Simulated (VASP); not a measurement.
# Zr7TiO16 (a cell with a defect) (Cubic zirconia) in VASP: further runs, part 2 of 4

VASP 6.6.1. The steps go on from the part before.

**3. Relaxation of the atoms, PBE**

The input, INCAR:

```
SYSTEM = Zr7TiO16
  PREC = Accurate
  ENCUT = 520
  EDIFF = 1E-6
  ISMEAR = -1
  SIGMA = 0.01
  LREAL = Auto
  LASPH = .TRUE.
  NELM = 60
  ALGO = Normal
  ISIF = 2
  LWAVE = .FALSE.
  LCHARG = .FALSE.
  GGA = PE
  IBRION = 2
  NSW = 60
  EDIFFG = -0.03
```

The input, KPOINTS:

```
Automatic mesh
0
G
  3 3 3
  0 0 0
```

The input, POSCAR:

```
Zr7TiO16
1.0
    0.0000000000      5.0700000000      5.0700000000
    5.0700000000      0.0000000000      5.0700000000
    5.0700000000      5.0700000000      0.0000000000
Ti Zr O
1 7 16
Direct
    0.0000000000      0.0000000000      0.0000000000
    0.0000000000      0.0000000000      0.5000000000
    0.0000000000      0.5000000000      0.0000000000
    0.0000000000      0.5000000000      0.5000000000
    0.5000000000      0.0000000000      0.0000000000
    0.5000000000      0.0000000000      0.5000000000
    0.5000000000      0.5000000000      0.0000000000
    0.5000000000      0.5000000000      0.5000000000
    0.1250000000      0.1250000000      0.1250000000
    0.1250000000      0.1250000000      0.6250000000
    0.1250000000      0.6250000000      0.1250000000
    0.1250000000      0.6250000000      0.6250000000
    0.6250000000      0.1250000000      0.1250000000
    0.6250000000      0.1250000000      0.6250000000
    0.6250000000      0.6250000000      0.1250000000
    0.6250000000      0.6250000000      0.6250000000
    0.3750000000      0.3750000000      0.3750000000
    0.3750000000      0.3750000000      0.8750000000
    0.3750000000      0.8750000000      0.3750000000
    0.3750000000      0.8750000000      0.8750000000
    0.8750000000      0.3750000000      0.3750000000
    0.8750000000      0.3750000000      0.8750000000
    0.8750000000      0.8750000000      0.3750000000
    0.8750000000      0.8750000000      0.8750000000
```

Potentials or basis: VASP PAW PBE potentials, release 64 (Ti_sv, Zr_sv, O).

Started as:

```sh
> cat potpaw_PBE.64/Ti_sv/POTCAR potpaw_PBE.64/Zr_sv/POTCAR potpaw_PBE.64/O/POTCAR > POTCAR
> mpirun -np 1 vasp_std > vasp.out
```

OUTCAR:

```text
SYSTEM = Zr7TiO16
   PREC = Accurate
   ENCUT = 520
   EDIFF = 1E-6
   ISMEAR = -1
   LREAL = Auto
   LASPH = .TRUE.
   NELM = 60
   ISIF = 2
   GGA = PE
   IBRION = 2
   NSW = 60
   EDIFFG = -0.03

 ion  position               nearest neighbor table
   1  0.000  0.000  0.000-   9 2.20  10 2.20  11 2.20  13 2.20  20 2.20  22 2.20  23 2.20  24 2.20

   2  0.000  0.000  0.500-   9 2.20  10 2.20  12 2.20  14 2.20  19 2.20  21 2.20  23 2.20  24 2.20
                             4 3.59   6 3.59   3 3.59   5 3.59   3 3.59   4 3.59   8 3.59   5 3.59
   3  0.000  0.500  0.000-   9 2.20  11 2.20  12 2.20  15 2.20  18 2.20  21 2.20  22 2.20  24 2.20
                             4 3.59   7 3.59   2 3.59   4 3.59   8 3.59   2 3.59   5 3.59   5 3.59
   4  0.000  0.500  0.500-  10 2.20  11 2.20  12 2.20  16 2.20  17 2.20  21 2.20  22 2.20  23 2.20
                             8 3.59   2 3.59   3 3.59   3 3.59   7 3.59   2 3.59   6 3.59   6 3.59
   5  0.500  0.000  0.000-   9 2.20  13 2.20  14 2.20  15 2.20  18 2.20  19 2.20  20 2.20  24 2.20
                             6 3.59   7 3.59   2 3.59   6 3.59   8 3.59   3 3.59   7 3.59   8 3.59
   6  0.500  0.000  0.500-  10 2.20  13 2.20  14 2.20  16 2.20  17 2.20  19 2.20  20 2.20  23 2.20
                             8 3.59   2 3.59   5 3.59   5 3.59   7 3.59   4 3.59   7 3.59   8 3.59
   7  0.500  0.500  0.000-  11 2.20  13 2.20  15 2.20  16 2.20  17 2.20  18 2.20  20 2.20  22 2.20
                             8 3.59   3 3.59   5 3.59   4 3.59   6 3.59   8 3.59   5 3.59   6 3.59
   8  0.500  0.500  0.500-  12 2.20  14 2.20  15 2.20  16 2.20  17 2.20  18 2.20  19 2.20  21 2.20
                             7 3.59   4 3.59   6 3.59   3 3.59   5 3.59   7 3.59   2 3.59   5 3.59
   9  0.125  0.125  0.125-   1 2.20   2 2.20   3 2.20   5 2.20
  10  0.125  0.125  0.625-   1 2.20   2 2.20   4 2.20   6 2.20
  11  0.125  0.625  0.125-   1 2.20   3 2.20   4 2.20   7 2.20
  12  0.125  0.625  0.625-   2 2.20   3 2.20   4 2.20   8 2.20
  13  0.625  0.125  0.125-   1 2.20   5 2.20   6 2.20   7 2.20
  14  0.625  0.125  0.625-   2 2.20   5 2.20   6 2.20   8 2.20
[... 8 lines left out ...]
  23  0.875  0.875  0.375-   1 2.20   2 2.20   4 2.20   6 2.20
  24  0.875  0.875  0.875-   1 2.20   2 2.20   3 2.20   5 2.20

  LATTYP: Found a face centered cubic cell.
 ALAT       =    10.1400000000

  Lattice vectors:

 A1 = (   0.0000000000,   5.0700000000,   5.0700000000)
 A2 = (   5.0700000000,   0.0000000000,   5.0700000000)
 A3 = (   5.0700000000,   5.0700000000,   0.0000000000)

Analysis of symmetry for initial positions (statically):
=====================================================================
 Subroutine PRICEL returns:
 Original cell was already a primitive cell.

 Routine SETGRP: Setting up the symmetry group for a
 face centered cubic supercell.

 Subroutine GETGRP returns: Found 48 space group operations
 (whereof 48 operations were pure point group operations)
 out of a pool of 48 trial point group operations.

The static configuration has the point symmetry O_h .

Analysis of symmetry for dynamics (positions and initial velocities):
=====================================================================
 Subroutine PRICEL returns:
 Original cell was already a primitive cell.

 Routine SETGRP: Setting up the symmetry group for a
 face centered cubic supercell.

 Subroutine GETGRP returns: Found 48 space group operations
 (whereof 48 operations were pure point group operations)
 out of a pool of 48 trial point group operations.

The dynamic configuration has the point symmetry O_h .

 Subroutine INISYM returns: Found 48 space group operations
 (whereof 48 operations are pure point group operations),
 and found     1 'primitive' translations

[... 109 lines left out ...]
   ISTART =      0    job   : 0-new  1-cont  2-samecut
   ICHARG =      2    charge: 1-file 2-atom 10-const
   ISPIN  =      1    spin polarized calculation?
   LNONCOLLINEAR =      F non collinear calculations
   LSORBIT =      F    spin-orbit coupling
   LASPH  =      T    aspherical Exc in radial PAW
   ENCUT  =  520.0 eV  38.22 Ry    6.18 a.u.  13.33 13.33 13.33*2*pi/ulx,y,z
   NELM   =     60;   NELMIN=  2; NELMDL= -5     # of ELM steps
   EDIFF  = 0.1E-05   stopping-criterion for ELM
   LREAL  =      T    real-space projection
   EDIFFG = -.3E-01   stopping-criterion for IOM
   NSW    =     60    number of steps for IOM
   IBRION =      2    ionic relax: 0-MD 1-quasi-New 2-CG
   NFREE  =      1    steps in history (QN), initial steepest desc. (CG)
   ISIF   =      2    stress and relaxation
   ISYM   =      2    0-nonsym 1-usesym 2-fastsym
   POTIM  = 0.5000    time-step for ionic-motion
   TEBEG  =    0.0;   TEEND  =   0.0 temperature during run
   PSTRESS=    0.0 pullay stress
   NELECT =     192.0000    total number of electrons
   NUPDOWN=      -1.0000    fix difference up-down
   EMIN   =  10.00;   EMAX   =-10.00  energy-range for DOS
   EFERMI =   0.00;   METHOD = LEGACY
   ISMEAR =    -1;   SIGMA  =   0.01  broadening in eV -4-tet -1-fermi 0-gaus
   EFERMI_NEDOS =   21; number of points for ismear=-14 and -15
   IALGO  =     38    algorithm
   IMIX   =      4    mixing-type and parameters
     AMIX     =   0.40;   BMIX     =  1.00
     AMIX_MAG =   1.60;   BMIX_MAG =  1.00
  volume/ion in A,a.u.               =      10.86        73.29
  Fermi-wavevector in a.u.,A,eV,Ry     =   1.478509  2.793977 29.742181  2.185989
  Thomas-Fermi vector in A             =   2.592781
   LORBIT       =      0    0 simple, 1 ext, 2 COOP (PROOUT), +10 PAW based schemes
   GGA     = PE    functional components
   LHFCALC =     F    Hartree Fock is set to
   AEXX    =    0.0000 exact exchange contribution
   IVDW    =     0    specifies the selected vdW correction
   LEPSILON=     F    determine dielectric tensor
   LRPA    =     F    only Hartree local field effects (RPA)
 conjugate gradient relaxation of ions
 non-spin polarized calculation
  energy-cutoff  :      520.00
  volume of cell :      260.65
 maximum number of plane-waves:      7036
 NGX is ok and might be reduce to    54
   NGX = 27   NGY = 27   NGZ = 27

--------------------------------------- Ionic step        1  -------------------------------------------

 number of electron     191.9999940 magnetization

 Free energy of the ion-electron system (eV)
  ---------------------------------------------------
  ext. energy  EPLUGINS =         0.00000000
  ---------------------------------------------------
  free energy    TOTEN  =      -225.45341151 eV

  energy without entropy =     -225.45341151  energy(sigma->0) =     -225.45341151

------------------------ aborting loop because EDIFF is reached ----------------------------------------

  FORCE on cell =-STRESS in cart. coord.  units (eV):
  Direction    XX          YY          ZZ          XY          YZ          ZX
  --------------------------------------------------------------------------------------
  -------------------------------------------------------------------------------------
  Total        4.7218153      4.7218153      4.7218153     -0.0000000     -0.0000000      0.0000000
  in kB       29.0245640     29.0245640     29.0245640     -0.0000000     -0.0000000      0.0000000
  external PRESSURE =      29.0245640 kB  Pullay stress =       0.0000000 kB
[... 161 lines left out ...]
--------------------------------------- Ionic step        4  -------------------------------------------

 number of electron     191.9999972 magnetization

 Free energy of the ion-electron system (eV)
  ---------------------------------------------------
  ext. energy  EPLUGINS =         0.00000000
  ---------------------------------------------------
  free energy    TOTEN  =      -225.63500460 eV

  energy without entropy =     -225.63500460  energy(sigma->0) =     -225.63500460

 E-fermi :   7.4962     XC(G=0): -11.7845

 val. band max:        7.2017458825   @ k =   0.0000   0.0000   0.0000
 cond. band min:       9.1048538376   @ k =   0.0000   0.0000   0.0000
 fundamental gap:      1.9031079551
 Fermi energy:         7.4962309294

 k-point     1 :       0.0000    0.0000    0.0000
  band No.  band energies     occupation
      1     -50.3323      2.00000
      2     -41.2002      2.00000
      3     -40.9731      2.00000
      4     -40.9420      2.00000
      5     -40.9420      2.00000
      6     -40.9420      2.00000
[... 433 lines left out ...]
    107      11.3185      0.00000
    108      11.4063      0.00000
 [bands above 108 left out]

------------------------ aborting loop because EDIFF is reached ----------------------------------------

  FORCE on cell =-STRESS in cart. coord.  units (eV):
  Direction    XX          YY          ZZ          XY          YZ          ZX
  --------------------------------------------------------------------------------------
  -------------------------------------------------------------------------------------
  Total        3.7887169      3.7887169      3.7887169     -0.0000000      0.0000000     -0.0000000
  in kB       23.2888937     23.2888937     23.2888937     -0.0000000      0.0000000     -0.0000000
  external PRESSURE =      23.2888937 kB  Pullay stress =       0.0000000 kB
[... 39 lines left out ...]
  FREE ENERGIE OF THE ION-ELECTRON SYSTEM (eV)
  ---------------------------------------------------
  free  energy   TOTEN  =      -225.6350046038 eV

  energy  without entropy=     -225.6350046038  energy(sigma->0) =     -225.63500460

 reached required accuracy - stopping structural energy minimisation
```

Run time: 9.9 min. Hardware: 1 thread of Intel Xeon 6975P-C (Granite Rapids), shared host; peak memory 0.48 GiB.

Results:

- Free energy: -225.6350 eV
- Energy gained by relaxing: 7.6 meV/atom
- Ionic steps: 4
- Pressure after relaxing: 2.3 GPa
- Largest force after relaxing: 0.018 eV/Å
- Band gap on the k mesh: 1.90 eV, direct

Forces on the atoms (eV/Å):
```
Ti   0.000  0.000  0.000
Zr   0.000  0.000  0.000
Zr   0.000  0.000  0.000
Zr   0.000  0.000  0.000
Zr   0.000  0.000  0.000
Zr   0.000  0.000  0.000
Zr   0.000  0.000  0.000
Zr   0.000  0.000  0.000
O   -0.002 -0.002 -0.002
O    0.002  0.002 -0.002
O    0.002 -0.002  0.002
O   -0.011  0.011  0.011
O   -0.002  0.002  0.002
O    0.011 -0.011  0.011
O    0.011  0.011 -0.011
O   -0.011 -0.011 -0.011
O    0.011  0.011  0.011
O   -0.011 -0.011  0.011
O   -0.011  0.011 -0.011
O    0.002 -0.002 -0.002
O    0.011 -0.011 -0.011
O   -0.002  0.002 -0.002
O   -0.002 -0.002  0.002
O    0.002  0.002  0.002
```

The path:
| step | energy change (eV) | largest force (eV/Å) | pressure (GPa) |
| --- | --- | --- | --- |
| 1 | 0.0000 | 0.8901 | 2.90 |
| 2 | -0.1751 | 0.1524 | 2.39 |
| 3 | -0.1773 | 0.1606 | 2.33 |
| 4 | -0.1816 | 0.0184 | 2.33 |

Final structure:
```
Ti Zr O
1.0
     0.00000    5.07000    5.07000
     5.07000    0.00000    5.07000
     5.07000    5.07000    0.00000
Ti Zr O
1 7 16
Cartesian
  0.0000 5.0700 5.0700
  2.5350 7.6050 5.0700
  2.5350 5.0700 7.6050
  5.0700 7.6050 7.6050
  0.0000 2.5350 2.5350
  2.5350 5.0700 2.5350
  2.5350 2.5350 5.0700
  5.0700 5.0700 5.0700
  1.2393 1.2393 1.2393
  3.8307 3.8307 1.2393
  3.8307 1.2393 3.8307
  6.3444 3.7956 3.7956
  1.2393 3.8307 3.8307
  3.7956 6.3444 3.7956
  3.7956 3.7956 6.3444
  6.3444 6.3444 6.3444
  3.7956 3.7956 3.7956
  6.3444 6.3444 3.7956
  6.3444 3.7956 6.3444
  8.9007 6.3093 6.3093
  3.7956 6.3444 6.3444
  6.3093 8.9007 6.3093
  6.3093 6.3093 8.9007
  8.9007 8.9007 8.9007
```

[end of part 2 of 4]
